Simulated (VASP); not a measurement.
# SrSnP (P4/nmm) in VASP: further runs

Runs on SrSnP. Level: PBEsol. Tasks: relaxation of shape and atoms at fixed volume, single point.

Program: VASP 6.6.1. These are calculated values, not measurements. Logs are shortened: lines on timing, memory, paths and dates and some standing lists are left out, and cuts for length are marked.

**1. The cell of the first run**

The structure is tetragonal, space group P4/nmm (No. 129). The conventional cell has a = 4.232 Å, b = 4.232 Å, c = 8.709 Å, α = 90.00°, β = 90.00°, γ = 90.00°. Sr (site symmetry 4mm) has 5 P at 2.95 to 2.99 Å and 5 Sn at 3.34 to 3.86 Å within 3.9 Å. Within 3.2 Å of Sn (site symmetry 4mm) lie 1 P at 2.42 Å and 4 Sn at 3.13 Å. Within 3.2 Å of P (site symmetry 4mm) lie 1 Sn at 2.42 Å and 5 Sr at 2.95 to 2.99 Å.

**2. Relaxation of shape and atoms at fixed volume, PBEsol (26.00 Å³/atom)**

INCAR reads:

```
PREC = Accurate
ENCUT = 600
EDIFF = 1E-7
ISMEAR = 0
SIGMA = 0.1
LREAL = False
LASPH = True
NELM = 60
ALGO = Normal
ISIF = 4
LWAVE = False
LCHARG = False
GGA = PS
IBRION = 2
NSW = 50
EDIFFG = -0.01
```

KPOINTS reads:

```
Automatic mesh
0
Gamma
  8 8 4
```

POSCAR reads:

```
SrSnP
1.0
    4.2324736299      0.0000000000      0.0000000000
    0.0000000000      4.2324736299      0.0000000000
    0.0000000000      0.0000000000      8.7087691977
Sr Sn P
2 2 2
Direct
    0.0000000000      0.5000000000      0.6683509713
    0.5000000000      0.0000000000      0.3316490287
    0.5000000000      0.0000000000      0.9481430122
    0.0000000000      0.5000000000      0.0518569878
    0.0000000000      0.5000000000      0.3301270596
    0.5000000000      0.0000000000      0.6698729404
```

Potentials or basis: VASP PAW PBE potentials, release 64 (Sr_sv, Sn_d, P).

Started as:

```bash
cat potpaw_PBE.64/Sr_sv/POTCAR potpaw_PBE.64/Sn_d/POTCAR potpaw_PBE.64/P/POTCAR > POTCAR
mpirun -np 1 vasp_std > vasp.out
```

OUTCAR:

```text
PREC = Accurate
   ENCUT = 600
   EDIFF = 1E-7
   ISMEAR = 0
   LREAL = False
   LASPH = True
   NELM = 60
   ISIF = 4
   GGA = PS
   IBRION = 2
   NSW = 50
   EDIFFG = -0.01

 ion  position               nearest neighbor table
   1  0.000  0.500  0.668-   5 2.95   6 2.99   6 2.99   6 2.99   6 2.99   4 3.34   3 3.86   3 3.86
                             3 3.86   3 3.86   2 4.19   2 4.19   2 4.19   2 4.19
   2  0.500  0.000  0.332-   6 2.95   5 2.99   5 2.99   5 2.99   5 2.99   3 3.34   4 3.86   4 3.86
                             4 3.86   4 3.86   1 4.19   1 4.19   1 4.19   1 4.19
   3  0.500  0.000  0.948-   6 2.42   4 3.13   4 3.13   4 3.13   4 3.13   2 3.34   1 3.86   1 3.86
                             1 3.86   1 3.86
   4  0.000  0.500  0.052-   5 2.42   3 3.13   3 3.13   3 3.13   3 3.13   1 3.34   2 3.86   2 3.86
                             2 3.86   2 3.86
   5  0.000  0.500  0.330-   4 2.42   1 2.95   2 2.99   2 2.99   2 2.99   2 2.99
   6  0.500  0.000  0.670-   3 2.42   2 2.95   1 2.99   1 2.99   1 2.99   1 2.99

  LATTYP: Found a simple tetragonal cell.
 ALAT       =     4.2324736299
 C/A-ratio  =     2.0576074323

  Lattice vectors:

 A1 = (   4.2324736299,   0.0000000000,   0.0000000000)
 A2 = (   0.0000000000,   4.2324736299,   0.0000000000)
 A3 = (   0.0000000000,   0.0000000000,   8.7087691977)

Analysis of symmetry for initial positions (statically):
=====================================================================
 Subroutine PRICEL returns:
 Original cell was already a primitive cell.

 Routine SETGRP: Setting up the symmetry group for a
 simple tetragonal supercell.

 Subroutine GETGRP returns: Found 16 space group operations
 (whereof  8 operations were pure point group operations)
 out of a pool of 16 trial point group operations.

The static configuration has the point symmetry D_2d.
 The point group associated with its full space group is D_4h.

Analysis of symmetry for dynamics (positions and initial velocities):
=====================================================================
 Subroutine PRICEL returns:
 Original cell was already a primitive cell.

 Routine SETGRP: Setting up the symmetry group for a
 simple tetragonal supercell.

 Subroutine GETGRP returns: Found 16 space group operations
 (whereof  8 operations were pure point group operations)
 out of a pool of 16 trial point group operations.

The dynamic configuration has the point symmetry D_2d.
 The point group associated with its full space group is D_4h.

 Subroutine INISYM returns: Found 16 space group operations
 (whereof  8 operations are pure point group operations),
 and found     1 'primitive' translations

----------------------------------------------------------------------------------------

                                     Primitive cell

  volume of cell :     156.0074

  direct lattice vectors                    reciprocal lattice vectors
     4.232473630  0.000000000  0.000000000     0.236268454  0.000000000  0.000000000
     0.000000000  4.232473630  0.000000000     0.000000000  0.236268454  0.000000000
     0.000000000  0.000000000  8.708769198     0.000000000  0.000000000  0.114826789

  length of vectors
     4.232473630  4.232473630  8.708769198     0.236268454  0.236268454  0.114826789

  position of ions in fractional coordinates (direct lattice)
     0.000000000  0.500000000  0.668350971
     0.500000000  0.000000000  0.331649029
     0.500000000  0.000000000  0.948143012
     0.000000000  0.500000000  0.051856988
     0.000000000  0.500000000  0.330127060
     0.500000000  0.000000000  0.669872940

  ion indices of the primitive-cell ions
   primitive index   ion index
                 1           1
                 2           2
                 3           3
                 4           4
                 5           5
                 6           6

----------------------------------------------------------------------------------------

 KPOINTS: Automatic mesh

Automatic generation of k-mesh.
 Grid dimensions read from file:
 generate k-points for:    8    8    4

 Generating k-lattice:

  Cartesian coordinates                     Fractional coordinates (reciprocal lattice)
     0.029533557  0.000000000  0.000000000     0.125000000  0.000000000  0.000000000
     0.000000000  0.029533557  0.000000000     0.000000000  0.125000000  0.000000000
     0.000000000  0.000000000  0.028706697     0.000000000  0.000000000  0.250000000

  Length of vectors
     0.029533557  0.029533557  0.028706697

  Shift w.r.t. Gamma in fractional coordinates (k-lattice)
     0.000000000  0.000000000  0.000000000

 Subroutine IBZKPT returns following result:
 ===========================================

 Found     45 irreducible k-points:

 Following reciprocal coordinates:
            Coordinates               Weight
  0.000000  0.000000  0.000000      1.000000
  0.125000  0.000000  0.000000      4.000000
  0.250000  0.000000  0.000000      4.000000
  0.375000  0.000000  0.000000      4.000000
  0.500000  0.000000  0.000000      2.000000
  0.125000  0.125000  0.000000      4.000000
[... 16 lines left out ...]
  0.375000  0.125000  0.250000     16.000000
  0.500000  0.125000  0.250000      8.000000
 [... further k-points ...]
   k-points           NKPTS =     45   k-points in BZ     NKDIM =     45   number of bands    NBANDS=     34
   number of dos      NEDOS =    301   number of ions     NIONS =      6
   total plane-waves  NPLWV =  90720
   dimension x,y,z NGX =    36 NGY =   36 NGZ =   70
   dimension x,y,z NGXF=    72 NGYF=   72 NGZF=  140
   ions per type =               2   2   2
   NGX,Y,Z   is equivalent  to a cutoff of  14.14, 14.14, 13.36 a.u.
   NGXF,Y,Z  is equivalent  to a cutoff of  28.28, 28.28, 26.73 a.u.
 SYSTEM =  unknown system
   PREC   = accura    normal or accurate (medium, high low for compatibility)
   ISTART =      0    job   : 0-new  1-cont  2-samecut
   ICHARG =      2    charge: 1-file 2-atom 10-const
   ISPIN  =      1    spin polarized calculation?
   LNONCOLLINEAR =      F non collinear calculations
   LSORBIT =      F    spin-orbit coupling
   LASPH  =      T    aspherical Exc in radial PAW
   ENCUT  =  600.0 eV  44.10 Ry    6.64 a.u.   8.45  8.45 17.39*2*pi/ulx,y,z
   NELM   =     60;   NELMIN=  2; NELMDL= -5     # of ELM steps
   EDIFF  = 0.1E-06   stopping-criterion for ELM
   LREAL  =      F    real-space projection
   EDIFFG = -.1E-01   stopping-criterion for IOM
   NSW    =     50    number of steps for IOM
   IBRION =      2    ionic relax: 0-MD 1-quasi-New 2-CG
   NFREE  =      1    steps in history (QN), initial steepest desc. (CG)
   ISIF   =      4    stress and relaxation
   ISYM   =      2    0-nonsym 1-usesym 2-fastsym
   POTIM  = 0.5000    time-step for ionic-motion
   TEBEG  =    0.0;   TEEND  =   0.0 temperature during run
   PSTRESS=    0.0 pullay stress
   NELECT =      58.0000    total number of electrons
   NUPDOWN=      -1.0000    fix difference up-down
   EMIN   =  10.00;   EMAX   =-10.00  energy-range for DOS
   EFERMI =   0.00;   METHOD = LEGACY
   ISMEAR =     0;   SIGMA  =   0.10  broadening in eV -4-tet -1-fermi 0-gaus
   EFERMI_NEDOS =   21; number of points for ismear=-14 and -15
   IALGO  =     38    algorithm
   IMIX   =      4    mixing-type and parameters
     AMIX     =   0.40;   BMIX     =  1.00
     AMIX_MAG =   1.60;   BMIX_MAG =  1.00
  volume/ion in A,a.u.               =      26.00       175.47
  Fermi-wavevector in a.u.,A,eV,Ry     =   1.177161  2.224511 18.853690  1.385707
  Thomas-Fermi vector in A             =   2.313512
   LORBIT       =      0    0 simple, 1 ext, 2 COOP (PROOUT), +10 PAW based schemes
   GGA     = PS    functional components
   LHFCALC =     F    Hartree Fock is set to
   AEXX    =    0.0000 exact exchange contribution
   IVDW    =     0    specifies the selected vdW correction
   LEPSILON=     F    determine dielectric tensor
   LRPA    =     F    only Hartree local field effects (RPA)
 conjugate gradient relaxation of ions
 non-spin polarized calculation
 Gauss-broadening in eV      SIGMA  =   0.10
  energy-cutoff  :      600.00
  volume of cell :      156.01
 maximum number of plane-waves:      5236
 NGX is ok and might be reduce to    36
   NGX = 17   NGY = 17   NGZ = 35

--------------------------------------- Ionic step        1  -------------------------------------------

 number of electron      58.0000000 magnetization

 Free energy of the ion-electron system (eV)
  ---------------------------------------------------
  ext. energy  EPLUGINS =         0.00000000
  ---------------------------------------------------
  free energy    TOTEN  =       -28.18412486 eV

  energy without entropy =      -28.17503456  energy(sigma->0) =      -28.17957971

------------------------ aborting loop because EDIFF is reached ----------------------------------------

  FORCE on cell =-STRESS in cart. coord.  units (eV):
  Direction    XX          YY          ZZ          XY          YZ          ZX
  --------------------------------------------------------------------------------------
  -------------------------------------------------------------------------------------
  Total        3.2935762      3.2935762      3.7352593      0.0000000     -0.0000000      0.0000000
  in kB       33.8246252     33.8246252     38.3606573      0.0000000     -0.0000000      0.0000000
  external PRESSURE =      35.3366359 kB  Pullay stress =       0.0000000 kB
[... 225 lines left out ...]
  energy  without entropy=      -28.1769246155  energy(sigma->0) =      -28.18165170

--------------------------------------- Ionic step        7  -------------------------------------------

 number of electron      58.0000001 magnetization

 Free energy of the ion-electron system (eV)
  ---------------------------------------------------
  ext. energy  EPLUGINS =         0.00000000
  ---------------------------------------------------
  free energy    TOTEN  =       -28.18658924 eV

  energy without entropy =      -28.17713276  energy(sigma->0) =      -28.18186100

 E-fermi :   5.1557     XC(G=0):  -9.8184

 val. band max:        5.1421935616   @ k =   0.2500   0.1250   0.5000
 cond. band min:       5.1852282489   @ k =   0.0000   0.0000   0.0000
 fundamental gap:      0.0430346873
 Fermi energy:         5.1556622968

 k-point     1 :       0.0000    0.0000    0.0000
  band No.  band energies     occupation
      1     -29.3299      2.00000
      2     -29.3147      2.00000
      3     -16.4232      2.00000
      4     -16.3370      2.00000
      5     -16.2775      2.00000
      6     -16.2304      2.00000
[... 877 lines left out ...]
     33       8.9255      0.00000
     34       8.9255      0.00000

 [... further k-points ...]

------------------------ aborting loop because EDIFF is reached ----------------------------------------

  FORCE on cell =-STRESS in cart. coord.  units (eV):
  Direction    XX          YY          ZZ          XY          YZ          ZX
  --------------------------------------------------------------------------------------
  -------------------------------------------------------------------------------------
  Total        3.2663994      3.2663994      3.3061770      0.0000000      0.0000000      0.0000000
  in kB       33.5455234     33.5455234     33.9540344      0.0000000      0.0000000      0.0000000
  external PRESSURE =      33.6816937 kB  Pullay stress =       0.0000000 kB
[... 21 lines left out ...]
  FREE ENERGIE OF THE ION-ELECTRON SYSTEM (eV)
  ---------------------------------------------------
  free  energy   TOTEN  =       -28.1865892426 eV

  energy  without entropy=      -28.1771327575  energy(sigma->0) =      -28.18186100

 reached required accuracy - stopping structural energy minimisation
```

It took 20 min on 1 thread of Intel Xeon Platinum 8488C (Sapphire Rapids), shared host; peak memory 0.48 GiB.

What came out:

* Free energy: -28.1866 eV
* Energy gained by relaxing: 0.4 meV/atom
* Ionic steps: 7
* Pressure after relaxing: 3.4 GPa
* Largest force after relaxing: 0.009 eV/Å
* Band gap on the k mesh: zero (bands 29 and 30 overlap by 3.14 eV)

Forces in eV/Å, atoms in the order of the input:
```
Sr   0.000  0.000  0.000
Sr   0.000  0.000  0.000
Sn   0.000  0.000 -0.004
Sn   0.000  0.000  0.004
P    0.000  0.000  0.009
P    0.000  0.000 -0.009
```

The path:
| step | energy change (eV) | largest force (eV/Å) | pressure (GPa) | volume (Å³) |
| --- | --- | --- | --- | --- |
| 1 | 0.0000 | 0.1559 | 3.53 | 156.01 |
| 2 | -0.0012 | 0.0664 | 3.34 | 156.01 |
| 3 | -0.0017 | 0.0303 | 3.41 | 156.01 |
| 4 | -0.0020 | 0.0266 | 3.39 | 156.01 |
| 5 | -0.0021 | 0.0262 | 3.38 | 156.01 |
| 6 | -0.0023 | 0.0202 | 3.38 | 156.01 |
| 7 | -0.0025 | 0.0091 | 3.37 | 156.01 |

Final structure:
```
Sr Sn P
1.0
     4.23327    0.00000    0.00000
     0.00000    4.23327    0.00000
     0.00000    0.00000    8.70548
Sr Sn P
2 2 2
Direct
  0.00000 0.50000 0.66965
  0.50000 0.00000 0.33035
  0.50000 0.00000 0.94820
  0.00000 0.50000 0.05180
  0.00000 0.50000 0.33154
  0.50000 0.00000 0.66846
```

Caveat: the PAW data sets were made with another functional, which shifts forces and pressure a little; spin-orbit coupling is left out, which moves the levels of the heavy elements.

**3. Single point, PBEsol (26.00 Å³/atom)**

INCAR reads:

```
  ALGO = Normal
  EDIFF = 1E-7
  ENCUT = 520
  GGA = PS
  ISIF = 2
  ISMEAR = 0
  LASPH = T
  LCHARG = F
  LREAL = F
  LWAVE = F
  NBANDS = 38
  NELM = 60
  PREC = Accurate
  SIGMA = 0.1
```

KPOINTS reads:

```
k-points
0
Gamma
  8 8 4
```

POSCAR reads:

```
SrSnP
1.0
    4.2322017057      0.0000000000      0.0000000000
    0.0000000000      4.2322017057      0.0000000000
    0.0000000000      0.0000000000      8.7098883322
Sr Sn P
2 2 2
Direct
    0.0000000000      0.5000000000      0.6694999725
    0.5000000000      0.0000000000      0.3305000275
    0.5000000000      0.0000000000      0.9480577603
    0.0000000000      0.5000000000      0.0519422397
    0.0000000000      0.5000000000      0.3318085817
    0.5000000000      0.0000000000      0.6681914183
```

Potentials or basis: VASP PAW PBE potentials, release 64 (Sr_sv, Sn_d, P).

Started as:

```bash
cat potpaw_PBE.64/Sr_sv/POTCAR potpaw_PBE.64/Sn_d/POTCAR potpaw_PBE.64/P/POTCAR > POTCAR
mpirun -np 1 vasp_std > vasp.out
```

It took 2.7 min on 1 thread of Intel Xeon 6975P-C (Granite Rapids), shared host; peak memory 0.4 GiB.

The run converged. Its results:

```yaml
Free_energy: -28.1858 eV
Pressure: 3.3 GPa
Largest_force: 0.020 eV/Å
Band_gap_on_the_k_mesh: zero (bands 29 and 30 overlap by 3.14 eV)
```

Forces in eV/Å, atoms in the order of the input:
```
Sr   0.000  0.000  0.011
Sr   0.000  0.000 -0.011
Sn   0.000  0.000 -0.013
Sn   0.000  0.000  0.013
P    0.000  0.000 -0.020
P    0.000  0.000  0.020
```

Stress tensor (GPa, compression positive):
```
3.36 0.00 0.00
0.00 3.36 0.00
0.00 0.00 3.25
```

Levels at points of the mesh, in eV from the Fermi level:
```tsv
k point	band 26	band 27	band 28	band 29	band 30	band 31	band 32	band 33
(0.00, 0.00, 0.00)	-1.38	-0.38	-0.38	0.03	0.03	0.95	2.02	2.89
(0.50, 0.00, 0.00)	-2.03	-1.64	-1.64	1.47	1.47	1.62	1.62	2.98
(0.50, 0.50, 0.00)	-2.37	-1.51	-1.51	-1.50	-1.50	2.65	2.65	2.98
(0.00, 0.00, 0.50)	-1.05	-0.64	-0.64	0.65	0.65	0.75	1.08	1.72
(0.50, 0.00, 0.50)	-2.62	-1.66	-1.66	1.64	1.64	2.07	2.07	2.46
(0.50, 0.50, 0.50)	-1.94	-1.73	-1.73	-0.49	-0.49	0.75	0.75	2.42
```

Caveat: the cell stands under pressure; the PAW data sets were made with another functional, which shifts forces and pressure a little; spin-orbit coupling is left out, which moves the levels of the heavy elements.

[end of part 1 of 2]

The gap in the log of VASP goes by the Fermi energy; the results here count the filled bands.